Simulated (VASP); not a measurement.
# MgAu (Pm-3m) in VASP: a series of runs

One crystal, MgAu, is run at these levels: r2SCAN; tasks: single point.

Everything below comes from runs of VASP 6.6.1. Logs are shortened: lines on timing, memory, paths and dates and some standing lists are left out, and cuts for length are marked.

## Step 1: The crystal as given

The structure is cubic, space group Pm-3m (No. 221). Conventional cell: a = 3.272 Å, b = 3.272 Å, c = 3.272 Å, α = 90.00°, β = 90.00°, γ = 90.00°. Mg (site symmetry m-3m) is surrounded by 8 Au at 2.83 Å. Au (site symmetry m-3m) is surrounded by 8 Mg at 2.83 Å.

## Step 2: Single point, r2SCAN

Contents of POSCAR:

```
MgAu
1.0
    3.2715429965      0.0000000000      0.0000000000
    0.0000000000      3.2715429965      0.0000000000
    0.0000000000      0.0000000000      3.2715429965
Mg Au
1 1
Direct
    0.5000000000      0.5000000000      0.5000000000
    0.0000000000      0.0000000000      0.0000000000
```

Contents of INCAR.step1:

```
SYSTEM = MgAu
PREC = Accurate
ENCUT = 520
ISMEAR = 0
SIGMA = 0.1
LREAL = .False.
LASPH = .True.
NELM = 100
NBANDS = 14
GGA = PE
ALGO = Normal
EDIFF = 1E-4
LWAVE = .True.
LCHARG = .False.
```

Contents of INCAR.step2:

```
SYSTEM = MgAu
PREC = Accurate
ENCUT = 520
EDIFF = 1E-6
ISMEAR = 0
SIGMA = 0.1
LREAL = .False.
LASPH = .True.
NELM = 100
ALGO = Normal
ISIF = 2
LWAVE = .False.
LCHARG = .False.
METAGGA = R2SCAN
LMIXTAU = .True.
NBANDS = 14
ISTART = 1
```

Contents of KPOINTS:

```
Automatic mesh
0
Gamma
  14 14 14
  0 0 0
```

Potentials or basis: VASP PAW PBE potentials, release 64 (Mg, Au).

Launch:

```
$ cat potpaw_PBE.64/Mg/POTCAR potpaw_PBE.64/Au/POTCAR > POTCAR
$ cp INCAR.step1 INCAR
$ mpirun -np 1 vasp_std > vasp.out
$ cp INCAR.step2 INCAR
$ mpirun -np 1 vasp_std > vasp.out
```

OUTCAR:

```text
SYSTEM = MgAu
   PREC = Accurate
   ENCUT = 520
   EDIFF = 1E-6
   ISMEAR = 0
   LREAL = .False.
   LASPH = .True.
   NELM = 100
   ISIF = 2
   METAGGA = R2SCAN
   ISTART = 1

 ion  position               nearest neighbor table
   1  0.500  0.500  0.500-   2 2.83   2 2.83   2 2.83   2 2.83   2 2.83   2 2.83   2 2.83   2 2.83

   2  0.000  0.000  0.000-   1 2.83   1 2.83   1 2.83   1 2.83   1 2.83   1 2.83   1 2.83   1 2.83

  LATTYP: Found a simple cubic cell.
 ALAT       =     3.2715429965

  Lattice vectors:

 A1 = (   3.2715429965,   0.0000000000,   0.0000000000)
 A2 = (   0.0000000000,   3.2715429965,   0.0000000000)
 A3 = (   0.0000000000,   0.0000000000,   3.2715429965)

Analysis of symmetry for initial positions (statically):
=====================================================================
 Subroutine PRICEL returns:
 Original cell was already a primitive cell.

 Routine SETGRP: Setting up the symmetry group for a
 simple cubic supercell.

 Subroutine GETGRP returns: Found 48 space group operations
 (whereof 48 operations were pure point group operations)
 out of a pool of 48 trial point group operations.

The static configuration has the point symmetry O_h .

Analysis of symmetry for dynamics (positions and initial velocities):
=====================================================================
 Subroutine PRICEL returns:
 Original cell was already a primitive cell.

 Routine SETGRP: Setting up the symmetry group for a
 simple cubic supercell.

 Subroutine GETGRP returns: Found 48 space group operations
 (whereof 48 operations were pure point group operations)
 out of a pool of 48 trial point group operations.

The dynamic configuration has the point symmetry O_h .

 Subroutine INISYM returns: Found 48 space group operations
 (whereof 48 operations are pure point group operations),
 and found     1 'primitive' translations

----------------------------------------------------------------------------------------

                                     Primitive cell

  volume of cell :      35.0153

  direct lattice vectors                    reciprocal lattice vectors
     3.271542997  0.000000000  0.000000000     0.305666165  0.000000000  0.000000000
     0.000000000  3.271542997  0.000000000     0.000000000  0.305666165  0.000000000
     0.000000000  0.000000000  3.271542997     0.000000000  0.000000000  0.305666165

  length of vectors
     3.271542997  3.271542997  3.271542997     0.305666165  0.305666165  0.305666165

[... 85 lines left out ...]
   NFREE  =      0    steps in history (QN), initial steepest desc. (CG)
   ISIF   =      2    stress and relaxation
   ISYM   =      2    0-nonsym 1-usesym 2-fastsym
   POTIM  = 0.5000    time-step for ionic-motion
   TEBEG  =    0.0;   TEEND  =   0.0 temperature during run
   PSTRESS=    0.0 pullay stress
   NELECT =      13.0000    total number of electrons
   NUPDOWN=      -1.0000    fix difference up-down
   EMIN   =  10.00;   EMAX   =-10.00  energy-range for DOS
   EFERMI =   0.00;   METHOD = LEGACY
   ISMEAR =     0;   SIGMA  =   0.10  broadening in eV -4-tet -1-fermi 0-gaus
   EFERMI_NEDOS =   21; number of points for ismear=-14 and -15
   IALGO  =     38    algorithm
   IMIX   =      4    mixing-type and parameters
     AMIX     =   0.40;   BMIX     =  1.00
     AMIX_MAG =   1.60;   BMIX_MAG =  1.00
  volume/ion in A,a.u.               =      17.51       118.15
  Fermi-wavevector in a.u.,A,eV,Ry     =   1.176621  2.223492 18.836413  1.384437
  Thomas-Fermi vector in A             =   2.312982
   LORBIT       =      0    0 simple, 1 ext, 2 COOP (PROOUT), +10 PAW based schemes
   METAGGA = R2SCAN    functional components
   LHFCALC =     F    Hartree Fock is set to
   AEXX    =    0.0000 exact exchange contribution
   IVDW    =     0    specifies the selected vdW correction
   LEPSILON=     F    determine dielectric tensor
   LRPA    =     F    only Hartree local field effects (RPA)
 non-spin polarized calculation
 Gauss-broadening in eV      SIGMA  =   0.10
  energy-cutoff  :      520.00
  volume of cell :       35.02
 maximum number of plane-waves:       968
   NGX = 13   NGY = 13   NGZ = 13

 number of electron      12.9999995 magnetization

 Free energy of the ion-electron system (eV)
  ---------------------------------------------------
  ext. energy  EPLUGINS =         0.00000000
  ---------------------------------------------------
  free energy    TOTEN  =       -55.99539109 eV

  energy without entropy =      -55.99215871  energy(sigma->0) =      -55.99377490

 E-fermi :   6.6899     XC(G=0): -11.7787

 val. band max:        6.6751684038   @ k =   0.3571   0.3571   0.0000
 cond. band min:       6.7002070302   @ k =   0.3571   0.2857   0.0000
 fundamental gap:      0.0250386264
 Fermi energy:         6.6899213451

 k-point     1 :       0.0000    0.0000    0.0000
  band No.  band energies     occupation
      1      -2.8409      2.00000
      2       0.6025      2.00000
      3       0.6025      2.00000
      4       2.4118      2.00000
      5       2.4118      2.00000
      6       2.4118      2.00000
      7      12.4072      0.00000
      8      12.4072      0.00000
      9      12.4072      0.00000
     10      16.0189      0.00000
     11      16.0189      0.00000
     12      17.7082      0.00000
     13      25.0140      0.00000
     14      25.0140      0.00000
[... 377 lines left out ...]
      1      -0.4377      2.00000
      2       0.8918      2.00000
      3       1.3507      2.00000
      4       1.8569      2.00000
      5       2.1863      2.00000
      6       2.1937      2.00000
      7       6.3370      2.00000
      8      10.6400      0.00000
      9      14.5086      0.00000
     10      15.8574      0.00000
     11      18.1878      0.00000
     12      20.4742      0.00000
     13      20.9204      0.00000
     14      22.8188      0.00000

 [... further k-points ...]
[... 5 lines left out ...]
  --------------------------------------------------------------------------------------
  -------------------------------------------------------------------------------------
  Total       -0.0992192     -0.0992192     -0.0992192     -0.0000000     -0.0000000      0.0000000
  in kB       -4.5399207     -4.5399207     -4.5399207     -0.0000000     -0.0000000      0.0000000
  external PRESSURE =      -4.5399207 kB  Pullay stress =       0.0000000 kB

 VOLUME and BASIS-vectors are now :
 -----------------------------------------------------------------------------
  energy-cutoff  :      520.00
  volume of cell :       35.02
      direct lattice vectors                 reciprocal lattice vectors
     3.271542997  0.000000000  0.000000000     0.305666165  0.000000000  0.000000000
     0.000000000  3.271542997  0.000000000     0.000000000  0.305666165  0.000000000
     0.000000000  0.000000000  3.271542997     0.000000000  0.000000000  0.305666165

 POSITION                                       TOTAL-FORCE (eV/Angst)
 -----------------------------------------------------------------------------------
      1.63577      1.63577      1.63577         0.000000      0.000000      0.000000
      0.00000      0.00000      0.00000         0.000000      0.000000      0.000000
 -----------------------------------------------------------------------------------
    total drift:                                0.000000      0.000000      0.000000

  FREE ENERGIE OF THE ION-ELECTRON SYSTEM (eV)
  ---------------------------------------------------
  free  energy   TOTEN  =       -55.9953910913 eV

  energy  without entropy=      -55.9921587128  energy(sigma->0) =      -55.99377490
```

OUTCAR.step1:

```text
SYSTEM = MgAu
   PREC = Accurate
   ENCUT = 520
   ISMEAR = 0
   LREAL = .False.
   LASPH = .True.
[... 631 lines left out ...]
      1.63577      1.63577      1.63577         0.000000      0.000000      0.000000
      0.00000      0.00000      0.00000         0.000000      0.000000      0.000000
 -----------------------------------------------------------------------------------
    total drift:                                0.000000      0.000000      0.000000

  FREE ENERGIE OF THE ION-ELECTRON SYSTEM (eV)
  ---------------------------------------------------
  free  energy   TOTEN  =        -5.9542169660 eV

  energy  without entropy=       -5.9509105165  energy(sigma->0) =       -5.95256374
```

OSZICAR.step1:

```text
N       E                     dE             d eps       ncg     rms          rms(c)
DAV:   1     0.526459909699E+02    0.52646E+02   -0.56199E+03  3440   0.773E+02
DAV:   2    -0.546402589817E+01   -0.58110E+02   -0.53544E+02  4020   0.166E+02
DAV:   3    -0.650332547358E+01   -0.10393E+01   -0.10371E+01  4158   0.211E+01
DAV:   4    -0.650721278512E+01   -0.38873E-02   -0.38872E-02  4068   0.155E+00
DAV:   5    -0.650724912536E+01   -0.36340E-04   -0.36339E-04  4236   0.154E-01    0.548E+00
DAV:   6    -0.598804812905E+01    0.51920E+00   -0.21843E+00  3918   0.115E+01    0.279E+00
DAV:   7    -0.596652814223E+01    0.21520E-01   -0.21903E-02  3786   0.129E+00    0.157E+00
DAV:   8    -0.595421080172E+01    0.12317E-01   -0.60315E-03  3912   0.550E-01    0.955E-02
DAV:   9    -0.595421696602E+01   -0.61643E-05   -0.15559E-04  4002   0.836E-02
   1 F= -.59542170E+01 E0= -.59525637E+01  d E =-.330645E-02
```

Run time: 78 s. Hardware: 1 thread of Intel Xeon Platinum 8259CL at 2.50GHz (Skylake/Cascade Lake), shared host; peak memory 0.19 GiB.

Results:

```
Free energy            : -55.9954 eV
Pressure               : -0.5 GPa
Band gap on the k mesh : none (metal or under the smearing width)
```

Levels at points of the mesh, in eV from the Fermi level:
```
           k point  band 3  band 4  band 5  band 6  band 7  band 8  band 9  band 10
(0.00, 0.00, 0.00)   -6.09   -4.28   -4.28   -4.28    5.72    5.72    5.72     9.33
(0.50, 0.00, 0.00)   -5.00   -5.00   -4.38   -4.19   -2.73    7.91    8.93     8.93
(0.50, 0.50, 0.00)   -4.89   -4.89   -3.53   -1.41   -1.41   -0.67    4.36    12.35
(0.50, 0.50, 0.50)   -6.21   -3.49   -3.49    2.03    2.03    2.03    2.63     5.59
```

Caveat: the PAW data sets were made with another functional, which shifts forces and pressure a little. Spin-orbit coupling is left out, which matters for the levels of Au.

## Step 3: Single point, r2SCAN

This run uses another cell than the first one, of 18.03 Å³/atom, 1.030 times its volume.

Contents of POSCAR:

```
MgAu
1.0
    3.3039366180      0.0000000000      0.0000000000
    0.0000000000      3.3039366180      0.0000000000
    0.0000000000      0.0000000000      3.3039366180
Mg Au
1 1
Direct
    0.5000000000      0.5000000000      0.5000000000
    0.0000000000      0.0000000000      0.0000000000
```

Contents of INCAR.step1:

```
SYSTEM = MgAu
PREC     = Accurate       ! precision mode
ENCUT    = 520            ! plane-wave cutoff, eV
ISMEAR   = 0              ! smearing method
SIGMA    = 0.1            ! smearing width, eV
LREAL    = .FALSE.        ! projectors in reciprocal space
LASPH    = .TRUE.         ! aspherical terms in the spheres
NELM     = 100            ! most SCF steps
NBANDS   = 14             ! bands
GGA      = PE             ! functional
ALGO     = Normal         ! electronic algorithm
EDIFF    = 1E-4           ! SCF threshold, eV
LWAVE    = .TRUE.         ! write WAVECAR
LCHARG   = .FALSE.        ! write CHGCAR
```

Contents of INCAR.step2:

```
SYSTEM = MgAu
PREC     = Accurate       ! precision mode
ENCUT    = 520            ! plane-wave cutoff, eV
EDIFF    = 1E-6           ! SCF threshold, eV
ISMEAR   = 0              ! smearing method
SIGMA    = 0.1            ! smearing width, eV
LREAL    = .FALSE.        ! projectors in reciprocal space
LASPH    = .TRUE.         ! aspherical terms in the spheres
NELM     = 100            ! most SCF steps
ALGO     = Normal         ! electronic algorithm
ISIF     = 2              ! what is computed and relaxed
LWAVE    = .FALSE.        ! write WAVECAR
LCHARG   = .TRUE.         ! write CHGCAR
METAGGA  = R2SCAN         ! meta-GGA
LMIXTAU  = .TRUE.       
LELF     = .TRUE.         ! ELF
LVHAR    = .TRUE.       
NBANDS   = 14             ! bands
ISTART   = 1
```

Contents of KPOINTS:

```
regular mesh
0
G
  14 14 14
  0 0 0
```

Potentials or basis: VASP PAW PBE potentials, release 64 (Mg, Au).

Launch:

```
$ cat potpaw_PBE.64/Mg/POTCAR potpaw_PBE.64/Au/POTCAR > POTCAR
$ cp INCAR.step1 INCAR
$ mpirun -np 1 vasp_std > vasp.out
$ cp INCAR.step2 INCAR
$ mpirun -np 1 vasp_std > vasp.out
```

It took 2.8 min on 1 thread of Intel Xeon Platinum 8259CL at 2.50GHz (Skylake/Cascade Lake), shared host; peak memory 0.21 GiB.

It converged, with:

```
Free energy            : -55.9843 eV
Pressure               : -3.0 GPa
Band gap on the k mesh : none (metal or under the smearing width)
```

Levels at points of the mesh, in eV from the Fermi level:
```csv
k point,band 4,band 5,band 6,band 7,band 8,band 9
"(0.00, 0.00, 0.00)",-4.20,-4.20,-4.20,5.63,5.63,5.63
"(0.50, 0.00, 0.00)",-4.89,-4.26,-4.12,-2.72,7.91,8.81
"(0.50, 0.50, 0.00)",-4.78,-3.49,-1.33,-1.33,-0.72,4.18
"(0.50, 0.50, 0.50)",-3.45,-3.45,2.06,2.06,2.06,2.47
```

Caveat: the PAW data sets were made with another functional, which shifts forces and pressure a little. Spin-orbit coupling is left out, which matters for the levels of Au.

## Step 4: Single point, r2SCAN

This run uses another cell than the first one, of 16.46 Å³/atom, 0.940 times its volume.

Contents of POSCAR:

```
MgAu
1.0
    3.2047580734      0.0000000000      0.0000000000
    0.0000000000      3.2047580734      0.0000000000
    0.0000000000      0.0000000000      3.2047580734
Mg Au
1 1
Direct
    0.5000000000      0.5000000000      0.5000000000
    0.0000000000      0.0000000000      0.0000000000
```

Contents of INCAR.step1:

```
SYSTEM = MgAu
PREC = Accurate
ENCUT = 520
ISMEAR = 0
SIGMA = 0.1
LREAL = .False.
LASPH = .True.
NELM = 100
NBANDS = 14
GGA = PE
ALGO = Normal
EDIFF = 1E-4
LWAVE = .True.
LCHARG = .False.
```

Contents of INCAR.step2:

```
SYSTEM = MgAu
PREC = Accurate
ENCUT = 520
EDIFF = 1E-7
ISMEAR = 0
SIGMA = 0.1
LREAL = .False.
LASPH = .True.
NELM = 100
ALGO = Normal
ISIF = 2
LWAVE = .False.
LCHARG = .False.
METAGGA = R2SCAN
LMIXTAU = .True.
NBANDS = 14
ISTART = 1
```

Contents of KPOINTS:

```
regular mesh
0
Gamma
  14 14 14
  0 0 0
```

Launch:

```
$ cat potpaw_PBE.64/Mg/POTCAR potpaw_PBE.64/Au/POTCAR > POTCAR
$ cp INCAR.step1 INCAR
$ mpirun -np 1 vasp_std > vasp.out
$ cp INCAR.step2 INCAR
$ mpirun -np 1 vasp_std > vasp.out
```

Wall time 79 s (1 thread of Intel Xeon Platinum 8259CL at 2.50GHz (Skylake/Cascade Lake), shared host); peak memory 0.19 GiB.

Results (log left out):

- Free energy: -55.9600 eV
- Pressure: 6.1 GPa
- Band gap on the k mesh: none (metal or under the smearing width)

Levels at points of the mesh, in eV from the Fermi level:
```csv
k point,band 3,band 4,band 5,band 6,band 7,band 8,band 9,band 10
"(0.00, 0.00, 0.00)",-6.48,-4.45,-4.45,-4.45,5.90,5.90,5.90,9.60
"(0.50, 0.00, 0.00)",-5.25,-5.25,-4.63,-4.35,-2.75,7.89,9.16,9.16
"(0.50, 0.50, 0.00)",-5.13,-5.13,-3.62,-1.58,-1.58,-0.57,4.76,12.81
"(0.50, 0.50, 0.50)",-6.58,-3.57,-3.57,1.96,1.96,1.96,3.00,5.94
```

Caveat: the PAW data sets were made with another functional, which shifts forces and pressure a little. Spin-orbit coupling is left out, which matters for the levels of Au.

## Step 5: The runs side by side

```csv
cell,gap on the mesh (eV),pressure (GPa)
"Pm-3m, 17.51 Å³/atom",none,-0.5
"Pm-3m, 18.03 Å³/atom",none,-3.0
"Pm-3m, 16.46 Å³/atom",none,6.1
```

Alike in all rows: task single point; level r2SCAN; potentials or basis VASP PAW PBE potentials, release 64 (Mg, Au); no spin polarisation; k mesh 14 × 14 × 14; cutoff (eV) 520; smearing gaussian 0.1 eV.

Every run on the cell as given and a fine mesh finds a metal.

Caveats: the PAW data sets were made with another functional, which shifts forces and pressure a little.

Absolute energies hang on the potentials; compare differences alone.
